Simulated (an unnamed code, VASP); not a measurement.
# MnS (Browneite): VASP beside the unnamed code

One calculation is typed for both programs; each brings its own data sets and cutoff. How far apart do they land? The cell is taken from a series of VASP runs on this material, whose earlier steps may have relaxed, scaled or displaced it; both programs get it as it stands.

Calculated with the unnamed code; plane waves, with VASP 6.6.1 beside it; relaxation of cell and atoms at PBEsol and relaxation of cell and atoms at LDA.

## (1) The starting structure

Symmetry: R3m, No. 160, trigonal system. The conventional cell has a = 3.882 Å, b = 3.882 Å, c = 8.981 Å, α = 90.00°, β = 90.00°, γ = 120.00°. Nearest to Mn lie 4 S at 2.26 to 2.36 Å. Nearest to S lie 4 Mn at 2.26 to 2.36 Å. Farther neighbours and most contacts between anions are not listed.

Structure file:

```cif
data_structure
_symmetry_space_group_name_H-M 'P 1'
_symmetry_Int_Tables_number 1
_cell_length_a 3.8820
_cell_length_b 3.8820
_cell_length_c 7.4794
_cell_angle_alpha 58.733
_cell_angle_beta 58.733
_cell_angle_gamma 60.000
_cell_volume 78.14
loop_
_atom_site_label
_atom_site_type_symbol
_atom_site_fract_x
_atom_site_fract_y
_atom_site_fract_z
_atom_site_occupancy
Mn1 Mn 0.00062 0.00062 0.99908 1
Mn2 Mn 0.00062 0.00062 0.49908 1
S3 S 0.74938 0.74938 0.37592 1
S4 S 0.74938 0.74938 0.87592 1
```

## (2) VASP: relaxation of cell and atoms, PBEsol

The relaxed volume is the usual yardstick between codes: its relative difference is about their pressure difference at one cell divided by the bulk modulus.

Lines of VASP's logs that name or quote its potential files are left out.

The input, INCAR:

```
SYSTEM = MnS
PREC = Accurate
ENCUT = 450
EDIFF = 1E-06
NELM = 100
ISMEAR = 0
SIGMA = 0.03
LREAL = .FALSE.
ALGO = Normal
GGA = PS
NBANDS = 27
ISPIN = 2
MAGMOM = 4 -4 0 0
LMAXMIX = 4
LORBIT = 11
LWAVE = .FALSE.
LCHARG = .FALSE.
KPAR = 4
IBRION = 2
NSW = 50
ISIF = 3
EDIFFG = -0.004
```

The input, POSCAR:

```
MnS
1.0
    0.0000000000      2.7450076093      2.7450076093
    2.7450076093      0.0000000000      2.7450076093
    5.2867459677      5.2867459677      0.2032692510
Mn S
2 2
Direct
    0.0006160161      0.0006160161      0.9990759759
    0.0006160161      0.0006160161      0.4990759759
    0.7493839839      0.7493839839      0.3759240241
    0.7493839839      0.7493839839      0.8759240241
```

The input, KPOINTS:

```
Automatic mesh
0
Gamma
6 6 6
0 0 0
```

The projector-augmented-wave data sets are Mn_pv and S (PBE family, release 64).

Run with:

```
> mpirun -np 4 vasp_std
```

Numbers of over 12 decimals in the logs are rounded to 6 here.

The program printed:

```text
[banner, memory and clock lines left out]
running    4 mpi-ranks, on    1 nodes
 distrk:  each k-point on    1 cores,    4 groups
 distr:  one band on    1 cores,    1 groups

 POSCAR found type information on POSCAR MnS
 POSCAR found :  2 types and       4 ions
|                                                                             |
|               ----> ADVICE to this user running VASP <----                  |
|                                                                             |
|     You enforced a specific xc type in the INCAR file but a different       |
|     [... a line on the potential file left out ...]
|     I HOPE YOU KNOW WHAT YOU ARE DOING!                                     |
|                                                                             |

 LDA part: xc-table for (Slater+PW92), standard interpolation
 POSCAR, INCAR and KPOINTS ok, starting setup
 FFT: planning ... GRIDC
 FFT: planning ... GRID_SOFT
 FFT: planning ... GRID
 WAVECAR not read
 entering main loop
       N       E                     dE             d eps       ncg     rms          rms(c)
DAV:   1     0.347774726110E+03    0.34777E+03   -0.19625E+04  3808   0.133E+03
DAV:   2    -0.526202408311E+01   -0.35304E+03   -0.34082E+03  3483   0.386E+02
DAV:   3    -0.320433956156E+02   -0.26781E+02   -0.26385E+02  3958   0.111E+02
DAV:   4    -0.327831892084E+02   -0.73979E+00   -0.73748E+00  4030   0.186E+01
DAV:   5    -0.327967982578E+02   -0.13609E-01   -0.13605E-01  4095   0.287E+00    0.168E+01
DAV:   6    -0.306632203087E+02    0.21336E+01   -0.25637E+01  3880   0.498E+01    0.157E+01
DAV:   7    -0.301570715201E+02    0.50615E+00   -0.54844E+00  3694   0.263E+01    0.882E+00
DAV:   8    -0.301941297725E+02   -0.37058E-01   -0.45415E-01  4245   0.372E+00    0.474E+00
DAV:   9    -0.301654948322E+02    0.28635E-01   -0.98873E-02  3968   0.316E+00    0.106E+00
DAV:  10    -0.301746372909E+02   -0.91425E-02   -0.44753E-02  3944   0.179E+00    0.324E-01
DAV:  11    -0.301757360800E+02   -0.10988E-02   -0.29529E-03  3720   0.437E-01    0.130E-01
DAV:  12    -0.301757925199E+02   -0.56440E-04   -0.40365E-04  3947   0.102E-01    0.103E-01
DAV:  13    -0.301757952982E+02   -0.27783E-05   -0.89808E-05  4043   0.717E-02    0.702E-02
DAV:  14    -0.301758092254E+02   -0.13927E-04   -0.40345E-05  3774   0.685E-02    0.241E-02
DAV:  15    -0.301758136145E+02   -0.43891E-05   -0.76521E-06  3714   0.235E-02    0.809E-03
DAV:  16    -0.301758134288E+02    0.18570E-06   -0.72788E-07  2166   0.613E-03
   1 F= -.30175813E+02 E0= -.30175813E+02  d E =-.301758E+02  mag=    -0.0000
[...]
2 F= -.30176008E+02 E0= -.30176008E+02  d E =-.194126E-03  mag=     0.0000
[...]
3 F= -.30176007E+02 E0= -.30176007E+02  d E =-.193453E-03  mag=     0.0000
[...]
4 F= -.30176004E+02 E0= -.30176004E+02  d E =-.190276E-03  mag=     0.0000
[...]
5 F= -.30176007E+02 E0= -.30176007E+02  d E =-.193215E-03  mag=    -0.0000
 curvature:  -0.03 expect dE=-0.152E-05 dE for cont linesearch -0.747E-06
 ZBRENT: accuracy reached
 trial: gam= 0.00000 g(F)=  0.307E-04 g(S)=  0.207E-04 ort =-0.984E-04 (trialstep = 0.101E+01)
 search vector abs. value=  0.514E-04
 bond charge predicted
       N       E                     dE             d eps       ncg     rms          rms(c)
DAV:   1    -0.301761827460E+02   -0.17549E-03   -0.10751E-02  4228   0.212E+00    0.176E-01
DAV:   2    -0.301760350961E+02    0.14765E-03   -0.31408E-03  3677   0.652E-01    0.124E-01
DAV:   3    -0.301760289779E+02    0.61181E-05   -0.21632E-04  3600   0.175E-01    0.479E-02
DAV:   4    -0.301760168329E+02    0.12145E-04   -0.49572E-05  3730   0.372E-02    0.206E-02
DAV:   5    -0.301760133567E+02    0.34761E-05   -0.13758E-05  3906   0.366E-02    0.153E-02
DAV:   6    -0.301760130969E+02    0.25983E-06   -0.27635E-06  3052   0.160E-02
   6 F= -.30176013E+02 E0= -.30176013E+02  d E =-.645307E-05  mag=    -0.0000
 trial-energy change:   -0.000006  1 .order   -0.000023   -0.000052    0.000006
 step:   0.4758(harm=  0.9114)  dis= 0.00017  next Energy=   -30.176017 (dE=-0.105E-04)
 reached required accuracy - stopping structural energy minimisation
```

OUTCAR, selected parts (step 2):

```text
ion  position               nearest neighbor table
   1  0.001  0.001  0.999-   3 2.26   4 2.36   4 2.36   4 2.36
   2  0.001  0.001  0.499-   4 2.26   3 2.36   3 2.36   3 2.36
   3  0.749  0.749  0.376-   1 2.26   2 2.36   2 2.36   2 2.36
   4  0.749  0.749  0.876-   2 2.26   1 2.36   1 2.36   1 2.36

  LATTYP: Found a trigonal (rhomboedric) cell.
 ALAT       =     6.3930079534
 COS(alpha) =     0.8156357904

 Subroutine GETGRP returns: Found  6 space group operations
 (whereof  6 operations were pure point group operations)

The static configuration has the point symmetry C_3v.

 Found     32 irreducible k-points:

   k-points           NKPTS =     32   k-points in BZ     NKDIM =     32   number of bands    NBANDS=     27

   dimension x,y,z NGX =    28 NGY =   28 NGZ =   54
   dimension x,y,z NGXF=    56 NGYF=   56 NGZF=  108

   ENCUT  =  450.0 eV  33.07 Ry    5.75 a.u.   6.71  6.71 12.94*2*pi/ulx,y,z

   NELECT =      38.0000    total number of electrons

 k-points in reciprocal lattice and weights: Automatic mesh
   0.00000000  0.00000000  0.00000000       0.005
   0.16666667  0.00000000  0.00000000       0.028
   0.33333333  0.00000000  0.00000000       0.028
   0.50000000  0.00000000  0.00000000       0.014
   0.16666667  0.16666667  0.00000000       0.028
   0.33333333  0.16666667  0.00000000       0.056
   0.50000000  0.16666667  0.00000000       0.056
  -0.33333333  0.16666667  0.00000000       0.056
  -0.16666667  0.16666667  0.00000000       0.028
[...]
0.00000000  0.00000000  0.50000000       0.005
   0.50000000  0.00000000  0.50000000       0.014

 average (electrostatic) potential at core
       1 -69.4277       2 -69.4277       3 -86.6778       4 -86.6778

 E-fermi :   5.2853

 spin component 1
 k-point     1 :       0.0000    0.0000    0.0000
  band No.  band energies     occupation
    ...
     15       2.8220      1.00000
     16       2.8220      1.00000
     17       4.2498      1.00000
     18       5.1010      1.00000
     19       5.1010      1.00000
     20       6.3116      0.00000
     21       6.3116      0.00000
     22       7.0984      0.00000
     23       7.9800      0.00000
     24       8.1985      0.00000
    ...

 k-point     2 :       0.1667    0.0000    0.0000
  band No.  band energies     occupation
    ...
     15       2.7493      1.00000
     16       2.8021      1.00000
     17       3.9566      1.00000
     18       4.5424      1.00000
     19       4.8404      1.00000
     20       6.1849      0.00000
     21       6.2507      0.00000
     22       7.2730      0.00000
     23       7.8247      0.00000
     24       7.9738      0.00000
    ...

 k-point     3 :       0.3333    0.0000    0.0000
  band No.  band energies     occupation
    ...
     15       2.6203      1.00000
     16       2.7684      1.00000
     17       3.4102      1.00000
     18       4.0428      1.00000
     19       4.3597      1.00000
     20       5.9043      0.00000
     21       6.2386      0.00000
     22       6.6658      0.00000
     23       7.2554      0.00000
     24       7.4597      0.00000
    ...

 k-point     4 :       0.5000    0.0000    0.0000
  band No.  band energies     occupation
    ...
     15       2.7558      1.00000
     16       2.8066      1.00000
     17       2.9602      1.00000
     18       3.9830      1.00000
     19       4.1249      1.00000
     20       5.8875      0.00000
     21       6.1965      0.00000
     22       6.3364      0.00000
     23       6.9629      0.00000
     24       7.1137      0.00000
    ...

 k-point     5 :       0.1667    0.1667    0.0000
  band No.  band energies     occupation
    ...
     15       2.7029      1.00000
     16       2.7723      1.00000
     17       4.0553      1.00000
     18       4.6009      1.00000
     19       4.7648      1.00000
     20       6.0438      0.00000
     21       6.4566      0.00000
     22       7.4434      0.00000
     23       7.6113      0.00000
     24       7.7559      0.00000
    ...

 k-point     6 :       0.3333    0.1667    0.0000
  band No.  band energies     occupation
    ...
     15       2.5929      1.00000
     16       2.7676      1.00000
     17       3.7096      1.00000
     18       4.1022      1.00000
     19       4.4676      1.00000
     20       5.9283      0.00000
     21       6.2038      0.00000
     22       6.8954      0.00000
     23       7.1761      0.00000
     24       7.5427      0.00000
    ...

  Total       -0.0010472     -0.0010472     -0.0010472     -0.0150899      0.0150899      0.0150899
  in kB       -0.0215341     -0.0215341     -0.0215341     -0.3102898      0.3102898      0.3102898
  external PRESSURE =      -0.0215341 kB  Pullay stress =       0.0000000 kB

  energy-cutoff  :      450.00
  volume of cell :       77.92
      direct lattice vectors                 reciprocal lattice vectors
    -0.000000000  2.743148503  2.743148503    -0.185898944  0.178645666  0.185898944
     2.743148503 -0.000000000  2.743148503     0.178645666 -0.185898944  0.185898944
     5.280274849  5.280274849  0.206022156     0.096576111  0.096576111 -0.096576111

 POSITION                                       TOTAL-FORCE (eV/Angst)
 -----------------------------------------------------------------------------------
      5.27685      5.27685      0.20944         0.000048      0.000048     -0.000048
      2.63672      2.63672      0.10643         0.000048      0.000048     -0.000048
      4.04089      4.04089      4.18856        -0.000048     -0.000048      0.000048
      6.68102      6.68102      4.29157        -0.000048     -0.000048      0.000048
 -----------------------------------------------------------------------------------
    total drift:                                0.000561      0.000561     -0.000453

  FREE ENERGIE OF THE ION-ELECTRON SYSTEM (eV)
  ---------------------------------------------------
  free  energy   TOTEN  =       -30.1760130969 eV

  energy  without entropy=      -30.1760130969  energy(sigma->0) =      -30.17601310

 reached required accuracy - stopping structural energy minimisation

 total charge
# of ion       s       p       d       tot
------------------------------------------
    1        0.286   6.251   5.000  11.537
    2        0.286   6.251   5.000  11.537
    3        1.310   2.438   0.000   3.748
    4        1.310   2.438   0.000   3.748
--------------------------------------------------
tot          3.192  17.378   9.999  30.569

 magnetization (x)
# of ion       s       p       d       tot
------------------------------------------
    1        0.027   0.052   3.816   3.895
    2       -0.027  -0.052  -3.816  -3.895
    3       -0.005  -0.021   0.000  -0.026
    4        0.005   0.021   0.000   0.026
--------------------------------------------------
tot          0.000   0.000   0.000   0.000

[... 1 further part left out ...]
```

CONTCAR:

```
MnS
   1.00000000000000
    -0.0000000000000401    2.7431485027458091    2.7431485027458891
     2.7431485027458091   -0.0000000000000401    2.7431485027458891
     5.2802748492352949    5.2802748492352949    0.2060221563561831
  Mn              S
     2     2
Direct
     0.0006608774812891    0.0006608774812891    0.9990086838280601
     0.0006608774812891    0.0006608774812891    0.4990086838280601
     0.7493391225187108    0.7493391225187108    0.3759913161719399
     0.7493391225187108    0.7493391225187108    0.8759913161719399
```

[end of part 1 of 2]

[Lines on the potential files, build, host, timing and source positions are cut from VASP's logs without a mark.]

[Logs are printed without paths, hosts, clocks, repeated set-up lines and the standing remarks that a program may print on its own settings, such as how far it seeks lower states.]

[Hosts, paths, dates, database ids (printed as entryN), source tags and the programs' standing remarks are cut or masked in the printed files.]
